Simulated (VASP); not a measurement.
# Si31O (a cell with a defect) in VASP: electric field gradients with HSE06

Aim: the electric field gradients of Si31O (a cell with a defect) with HSE06.

Program: VASP 6.6.1. These are calculated values, not measurements. Logs are shortened: lines on timing, memory, paths and dates and some standing lists are left out, and cuts for length are marked.

## (1) The cell of the first run

The cell holds a defect, 32 atoms: a = 9.474 Å, b = 9.474 Å, c = 9.474 Å, α = 109.47°, β = 109.47°, γ = 109.47°.

## (2) Electric field gradients, HSE06, collinear spin

POSCAR reads:

```
Si31O
1.0
   -5.4700139511      5.4700139511      5.4700139511
    5.4700139511     -5.4700139511      5.4700139511
    5.4700139511      5.4700139511     -5.4700139511
Si O
31 1
Direct
    0.0028872347      0.0006634210      0.2478984013
    0.0027157566      0.2485346132      0.0000609637
   -0.0099354270      0.4955784317      0.7422454291
   -0.0094313207      0.7432594925      0.4951943912
    0.2343868153     -0.0157384876     -0.0163207634
    0.2468874180      0.2480972014      0.7433347811
    0.2794768393      0.5224783026      0.5222073611
    0.2466545260      0.7437216549      0.2472567610
    0.4970658247      0.0037589573      0.7478661668
    0.4970359832      0.2505533026      0.4828129479
    0.4971887210      0.4837981507      0.2489164876
    0.4969518422      0.7489522818      0.0033076670
    0.7472861795     -0.0058306750      0.4977612073
    0.7609083058      0.2482726566      0.2476110361
    0.7471684149      0.4984648696     -0.0063480717
    0.7091906796      0.7353855736      0.7351056228
   -0.0030356424     -0.0044852690      0.4948234956
    0.0247319003      0.2646054268      0.2640084852
   -0.0032602463      0.4953998544     -0.0053050941
   -0.0319698577      0.7378374297      0.7370944477
    0.2491017828     -0.0064027341      0.2429386534
    0.2488015231      0.2434148961     -0.0070752840
    0.2450193514      0.5015472274      0.7506590897
    0.2451610286      0.7508791401      0.5007280449
    0.4976189070     -0.0000908301     -0.0010882646
    0.4971748107      0.2514691712      0.7365404031
    0.4971059642      0.7373696765      0.2507557502
    0.7476838476      0.0007087644      0.7514892004
    0.7448634033      0.2415099110      0.4911966219
    0.7454305481      0.4921975731      0.2412728249
    0.7475301395      0.7522342372      0.0003854280
    0.4936844494      0.5918699474      0.5910458673
```

INCAR.step1 reads:

```
  PREC = Accurate
  ENCUT = 520
  ISMEAR = -1
  SIGMA = 0.01
  LREAL = F
  LASPH = T
  NELM = 200
  ALGO = Normal
  ISIF = 2
  LWAVE = T
  LCHARG = F
  ISPIN = 2
  MAGMOM = 0.01 0.01 0.01 0.01 0.04 0.01 0.02 0.01 0.02 0.16 0.17 0.02 0.01 0.03 0.01 0.03 0.02 0.02 0.02 0.02 0 0 0 0 0.06 0.02 0.02 0 0 0 0 0.01
  LORBIT = 11
  NUPDOWN = 2.0
  GGA = PE
  EDIFF = 1E-5
  NELECT = 132.0
  NBANDS = 91
  GGA_COMPAT = F
```

INCAR.step2 reads:

```
  PREC = Accurate
  ENCUT = 520
  EDIFF = 1E-8
  ISMEAR = -1
  SIGMA = 0.01
  LREAL = F
  LASPH = T
  NELM = 200
  ALGO = Normal
  ISIF = 2
  LWAVE = F
  LCHARG = F
  ISPIN = 2
  MAGMOM = 0.01 0.01 0.01 0.01 0.04 0.01 0.02 0.01 0.02 0.16 0.17 0.02 0.01 0.03 0.01 0.03 0.02 0.02 0.02 0.02 0 0 0 0 0.06 0.02 0.02 0 0 0 0 0.01
  LORBIT = 11
  NUPDOWN = 2.0
  GGA = PE
  LHFCALC = T
  HFSCREEN = 0.2079
  PRECFOCK = Fast
  LEFG = T
  ISTART = 1
  NELECT = 132.0
  NBANDS = 91
  GGA_COMPAT = F
```

KPOINTS reads:

```
Automatic mesh
0
Gamma
  1 1 1
  0.25 0.25 0.25
```

Potentials or basis: VASP PAW PBE potentials, release 64 (Si, O).

Launch:

```bash
$ cat potpaw_PBE.64/Si/POTCAR potpaw_PBE.64/O/POTCAR > POTCAR
$ cp INCAR.step1 INCAR
$ mpirun -np 1 vasp_std > vasp.out
$ cp INCAR.step2 INCAR
$ mpirun -np 1 vasp_std > vasp.out
```

OUTCAR:

```text
PREC = Accurate
   ENCUT = 520
   EDIFF = 1E-8
   ISMEAR = -1
   LREAL = F
   LASPH = T
   NELM = 200
   ISIF = 2
   ISPIN = 2
   LORBIT = 11
   NUPDOWN = 2.0
   GGA = PE
   LHFCALC = T
   HFSCREEN = 0.2079
   PRECFOCK = Fast
   ISTART = 1
   NELECT = 132.0

 ion  position               nearest neighbor table
   1  0.003  0.001  0.248-  21 2.37  31 2.37  17 2.37  18 2.39
   2  0.003  0.249  0.000-  22 2.37  28 2.37  19 2.38  18 2.39
   3  0.990  0.496  0.742-  29 2.37  23 2.37  19 2.37  20 2.39
   4  0.991  0.743  0.495-  30 2.37  24 2.37  17 2.37  20 2.39
   5  0.234  0.984  0.984-  21 2.38  22 2.38  25 2.40  20 2.40
   6  0.247  0.248  0.743-  17 2.37  22 2.37  26 2.38  23 2.39
   7  0.279  0.522  0.522-  32 1.71  23 2.35  24 2.36  18 2.43
   8  0.247  0.744  0.247-  19 2.37  21 2.37  27 2.38  24 2.38
   9  0.497  0.004  0.748-  28 2.37  24 2.38  26 2.38  25 2.39
  10  0.497  0.251  0.483-  29 2.35  21 2.36  26 2.40
  11  0.497  0.484  0.249-  30 2.35  22 2.36  27 2.40
  12  0.497  0.749  0.003-  31 2.37  23 2.38  27 2.38  25 2.39
  13  0.747  0.994  0.498-  17 2.37  29 2.37  27 2.38  28 2.38
  14  0.761  0.248  0.248-  30 2.38  29 2.38  18 2.40  25 2.40
  15  0.747  0.498  0.994-  19 2.37  30 2.37  31 2.38  26 2.38
  16  0.709  0.735  0.735-  32 1.71  31 2.36  28 2.36  20 2.44
  17  0.997  0.996  0.495-  13 2.37   4 2.37   6 2.37   1 2.37
[... 12 lines left out ...]
  30  0.745  0.492  0.241-  11 2.35   4 2.37  15 2.37  14 2.38
  31  0.748  0.752  0.000-  16 2.36  12 2.37   1 2.37  15 2.38
  32  0.494  0.592  0.591-   7 1.71  16 1.71

  LATTYP: Found a body centered cubic cell.
 ALAT       =    10.9400279022

  Lattice vectors:

 A1 = (  -5.4700139511,   5.4700139511,   5.4700139511)
 A2 = (   5.4700139511,  -5.4700139511,   5.4700139511)
 A3 = (   5.4700139511,   5.4700139511,  -5.4700139511)

Analysis of symmetry for initial positions (statically):
=====================================================================
 Subroutine PRICEL returns:
 Original cell was already a primitive cell.

 Routine SETGRP: Setting up the symmetry group for a
 body centered cubic supercell.

 Subroutine GETGRP returns: Found  1 space group operations
 (whereof  1 operations were pure point group operations)
 out of a pool of 48 trial point group operations.

The static configuration has the point symmetry C_1 .

Analysis of symmetry for dynamics (positions and initial velocities):
=====================================================================
 Subroutine PRICEL returns:
 Original cell was already a primitive cell.

 Routine SETGRP: Setting up the symmetry group for a
 body centered cubic supercell.

 Subroutine GETGRP returns: Found  1 space group operations
 (whereof  1 operations were pure point group operations)
 out of a pool of 48 trial point group operations.

The dynamic configuration has the point symmetry C_1 .

Analysis of structural, dynamic, and magnetic symmetry:
=====================================================================
 Subroutine PRICEL returns:
 Original cell was already a primitive cell.

 Routine SETGRP: Setting up the symmetry group for a
 body centered cubic supercell.

 Subroutine GETGRP returns: Found  1 space group operations
 (whereof  1 operations were pure point group operations)
 out of a pool of 48 trial point group operations.

The overall configuration has the point symmetry C_1 .

 Subroutine INISYM returns: Found  1 space group operations
 (whereof  1 operations are pure point group operations),
 and found     1 'primitive' translations

----------------------------------------------------------------------------------------

                                     Primitive cell

  volume of cell :     654.6743

[... 167 lines left out ...]
 NGX is ok and might be reduce to    70
  NGX = 36; NGY = 36; NGZ = 36

 number of electron     132.0000001 magnetization       2.0000000

 Free energy of the ion-electron system (eV)
  ---------------------------------------------------
  ext. energy  EPLUGINS =         0.00000000
  ---------------------------------------------------
  free energy    TOTEN  =      -187.59798826 eV

  energy without entropy =     -187.59798826  energy(sigma->0) =     -187.59798826

 E-fermi :   5.2176     XC(G=0):  -7.7886

 val. band max:        6.3816800748   @ k =   0.2500   0.2500   0.2500
 cond. band min:       6.5171341192   @ k =   0.2500   0.2500   0.2500
 fundamental gap:      0.1354540444
 Fermi energy:         6.7069290794

 spin component 1

 k-point     1 :       0.2500    0.2500    0.2500
  band No.  band energies     occupation
      1     -17.1648      1.00000
      2      -7.3163      1.00000
      3      -7.2464      1.00000
      4      -7.1677      1.00000
      5      -6.7879      1.00000
      6      -6.0674      1.00000
[... 70 lines left out ...]
     77       7.4515      0.00000
     78       7.5307      0.00000
 Fermi energy:         5.2175885142

 spin component 2

 k-point     1 :       0.2500    0.2500    0.2500
  band No.  band energies     occupation
      1     -17.1109      1.00000
      2      -7.2578      1.00000
      3      -7.1951      1.00000
      4      -7.0906      1.00000
      5      -6.7175      1.00000
      6      -5.9691      1.00000
[... 70 lines left out ...]
     77       7.5144      0.00000
     78       7.6405      0.00000
 [bands above 78 left out]

------------------------ aborting loop because EDIFF is reached ----------------------------------------

  FORCE on cell =-STRESS in cart. coord.  units (eV):
  Direction    XX          YY          ZZ          XY          YZ          ZX
  --------------------------------------------------------------------------------------
  -------------------------------------------------------------------------------------
  Total       11.8631060      4.3070664      4.3139632     -0.2445931     -1.7776285     -0.2618227
  in kB       29.0324508     10.5406369     10.5575154     -0.5985900     -4.3503709     -0.6407559
  external PRESSURE =      16.7102010 kB  Pullay stress =       0.0000000 kB

 VOLUME and BASIS-vectors are now :
 -----------------------------------------------------------------------------
  energy-cutoff  :      520.00
  volume of cell :      654.67
      direct lattice vectors                 reciprocal lattice vectors
    -5.470013951  5.470013951  5.470013951     0.000000000  0.091407445  0.091407445
     5.470013951 -5.470013951  5.470013951     0.091407445  0.000000000  0.091407445
     5.470013951  5.470013951 -5.470013951     0.091407445  0.091407445  0.000000000

 POSITION                                       TOTAL-FORCE (eV/Angst)
 -----------------------------------------------------------------------------------
      1.34384      1.36817     -1.33659         0.005366     -0.002723      0.010170
      1.34497     -1.34430      1.37401         0.004403      0.005923      0.001695
      1.35525      6.76494      4.06640         0.002682      0.013555     -0.013844
      1.35594      4.06150      6.77534         0.001284     -0.018128      0.010026
      9.48256      1.27891      1.28528         0.043611     -0.002285      0.001614
      4.07267      4.05943     -1.35848         0.006746     -0.001525     -0.018677
[... 24 lines left out ...]
      0.02784     -0.02362      8.20162        -0.004962     -0.001820     -0.019685
      3.77011      2.69595      2.70497         0.265078      0.008056     -0.003662
 -----------------------------------------------------------------------------------
    total drift:                               -0.000360     -0.000055     -0.000148

  FREE ENERGIE OF THE ION-ELECTRON SYSTEM (eV)
  ---------------------------------------------------
  free  energy   TOTEN  =      -187.5979882602 eV

  energy  without entropy=     -187.5979882602  energy(sigma->0) =     -187.59798826

 Electric field gradients (V/A^2)
---------------------------------------------------------------------
 ion       V_xx      V_yy      V_zz      V_xy      V_xz      V_yz
---------------------------------------------------------------------
   1       1.010     2.584    -3.593     5.154     1.700    -0.417
   2       1.007    -3.612     2.605     1.566     5.057    -0.407
   3       0.772    -3.617     2.845    -1.106    -5.521     0.307
   4       0.768     2.871    -3.639    -5.249    -0.988     0.320
   5     -10.323     5.151     5.172     0.872     1.042     7.562
   6       1.219     2.532    -3.750     2.287     1.792    -0.116
[... 24 lines left out ...]
  31       1.352    -2.965     1.613    -6.194     4.846     3.868
  32     -52.417    26.172    26.245    -0.065    -0.370    92.942
---------------------------------------------------------------------

 Electric field gradients after diagonalization (V/A^2)
 (convention: |V_zz| > |V_xx| > |V_yy|)
----------------------------------------------------------------------
 ion       V_xx      V_yy      V_zz     asymmetry (V_yy - V_xx)/ V_zz
----------------------------------------------------------------------
   1      -5.097    -1.974     7.071       0.442
   2      -4.949    -2.025     6.974       0.419
   3      -4.408    -3.098     7.506       0.175
   4      -4.188    -3.055     7.243       0.156
   5     -10.404    -2.399    12.803       0.625
   6       4.381     0.054    -4.435       0.975
[... 24 lines left out ...]
  31       6.831     3.545   -10.375       0.317
  32     -66.737   -52.414   119.152       0.120
----------------------------------------------------------------------

           NMR quadrupolar parameters

 Cq : quadrupolar parameter    Cq=e*Q*V_zz/h
 eta: asymmetry parameters     (V_yy - V_xx)/ V_zz
 Q  : nuclear electric quadrupole moment in mb (millibarn)
----------------------------------------------------------------------
 ion       Cq(MHz)       eta       Q (mb)
----------------------------------------------------------------------
   1       0.017       0.442       1.000
   2       0.017       0.419       1.000
   3       0.018       0.175       1.000
   4       0.018       0.156       1.000
   5       0.031       0.625       1.000
   6      -0.011       0.975       1.000
[... 24 lines left out ...]
  31      -0.025       0.317       1.000
  32       0.288       0.120       1.000
----------------------------------------------------------------------

 total charge

# of ion       s       p       d       tot
------------------------------------------
    1        0.754   0.962   0.000   1.716
    2        0.754   0.962   0.000   1.716
    3        0.755   0.963   0.000   1.717
    4        0.754   0.963   0.000   1.718
    5        0.766   0.936   0.000   1.702
    6        0.756   0.960   0.000   1.717
[... 24 lines left out ...]
   31        0.754   0.973   0.000   1.727
   32        1.578   3.574   0.000   5.152
--------------------------------------------------
tot         25.100  32.994   0.000  58.095

 magnetization (x)

# of ion       s       p       d       tot
------------------------------------------
    1        0.001   0.003   0.000   0.004
    2        0.001   0.003   0.000   0.004
    3        0.001   0.002   0.000   0.003
    4        0.001   0.002   0.000   0.003
    5        0.017   0.012   0.000   0.029
    6        0.002   0.009   0.000   0.011
[... 24 lines left out ...]
   31       -0.001   0.001   0.000   0.000
   32        0.009   0.002   0.000   0.011
--------------------------------------------------
tot          0.255   0.446   0.000   0.701
```

Wall time 42 min (1 thread of Intel Xeon 8259CL, shared host); peak memory 1.2 GiB.

Results:

* Free energy: -187.5980 eV
* Largest force: 0.366 eV/Å
* Net moment: 2.00 μB per cell
* Site moments: Si +0.00, +0.03, +0.01, +0.05, +0.15, +0.06, +0.02 (each value once); O +0.01 μB
* Largest electric field gradient by atom: Si +7.1, +7.0, +7.5, +7.2, +12.8, -4.4, +34.1, -4.3, +5.0, +11.4, +11.8, +4.7, +4.4, +12.5, +4.6, +34.2, -6.3, +10.3, -6.4, -11.3, -8.7, -8.5, -9.8, -10.0, -13.3, -7.1, -7.0, -10.5, -8.3, -10.4 (each value once); O +119.2 V/Å²
* Valence electrons inside the program's atomic spheres: Si 1.72, 1.70, 1.64, 1.69, 1.73, 1.71 (each value once); O 5.15

Forces on the atoms (eV/Å):
```
Si   0.005 -0.003  0.010
Si   0.004  0.006  0.002
Si   0.003  0.014 -0.014
Si   0.001 -0.018  0.010
Si   0.044 -0.002  0.002
Si   0.007 -0.002 -0.019
Si  -0.070  0.240  0.267
Si   0.007 -0.012  0.004
Si   0.026 -0.011  0.002
Si  -0.078  0.047 -0.054
Si  -0.074 -0.041  0.026
Si   0.013 -0.004 -0.002
Si  -0.009 -0.007  0.014
Si   0.020 -0.023 -0.026
Si  -0.016  0.016 -0.005
Si  -0.071 -0.246 -0.211
Si   0.010 -0.005  0.000
Si  -0.022  0.015  0.008
Si   0.008 -0.005 -0.007
Si  -0.043  0.011 -0.004
Si  -0.006  0.006 -0.005
Si  -0.014 -0.001  0.014
Si  -0.010  0.013  0.007
Si   0.004  0.006  0.005
Si   0.000  0.020  0.007
Si  -0.004  0.001 -0.008
Si   0.005 -0.009  0.005
Si  -0.001 -0.014 -0.010
Si   0.005  0.001  0.010
Si  -0.005  0.001 -0.003
Si  -0.005 -0.002 -0.020
O    0.265  0.008 -0.004
```

Electric field gradients, principal values (V/Å²):
| atom | least | middle | greatest (by size) |
| --- | --- | --- | --- |
| 1 Si | -1.974 | -5.097 | 7.071 |
| 2 Si | -2.025 | -4.949 | 6.974 |
| 3 Si | -3.098 | -4.408 | 7.506 |
| 4 Si | -3.055 | -4.188 | 7.243 |
| 5 Si | -2.399 | -10.404 | 12.803 |
| 6 Si | 0.054 | 4.381 | -4.435 |
| 7 Si | -10.397 | -23.720 | 34.117 |
| 8 Si | 0.126 | 4.178 | -4.304 |
| 9 Si | -0.919 | -4.075 | 4.994 |
| 10 Si | -0.928 | -10.461 | 11.389 |
| 11 Si | -0.983 | -10.779 | 11.762 |
| 12 Si | -0.703 | -4.020 | 4.724 |
| 13 Si | -0.321 | -4.101 | 4.422 |
| 14 Si | -2.772 | -9.761 | 12.533 |
| 15 Si | -0.392 | -4.170 | 4.562 |
| 16 Si | -11.709 | -22.527 | 34.236 |
| 17 Si | 1.881 | 4.456 | -6.337 |
| 18 Si | -0.133 | -10.166 | 10.299 |
| 19 Si | 1.877 | 4.476 | -6.352 |
| 20 Si | 0.488 | 10.773 | -11.260 |
| 21 Si | 2.190 | 6.523 | -8.713 |
| 22 Si | 1.946 | 6.573 | -8.519 |
| 23 Si | 3.135 | 6.694 | -9.829 |
| 24 Si | 3.348 | 6.696 | -10.044 |
| 25 Si | 2.501 | 10.824 | -13.325 |
| 26 Si | 1.654 | 5.469 | -7.123 |
| 27 Si | 1.547 | 5.502 | -7.049 |
| 28 Si | 3.668 | 6.861 | -10.528 |
| 29 Si | 2.453 | 6.053 | -8.506 |
| 30 Si | 2.154 | 6.108 | -8.262 |
| 31 Si | 3.545 | 6.831 | -10.375 |
| 32 O | -52.414 | -66.737 | 119.152 |

Caveat: the k points lie up to 0.81 Å⁻¹ apart, too coarse for converged energies, forces and pressures; the cell carries a net charge on a neutralising background, which shifts energy and pressure; the cell is charged against a uniform background, so pressure and absolute levels hang on convention; the moment is held away from its start; without QUAD_EFG the Cq values of the log hold for a quadrupole moment of 1 mb, not for the nuclei; the PAW data sets were made with another functional, which shifts forces and pressure a little; the total moment is fixed, so each spin has its own Fermi level and the state may be an excited one.
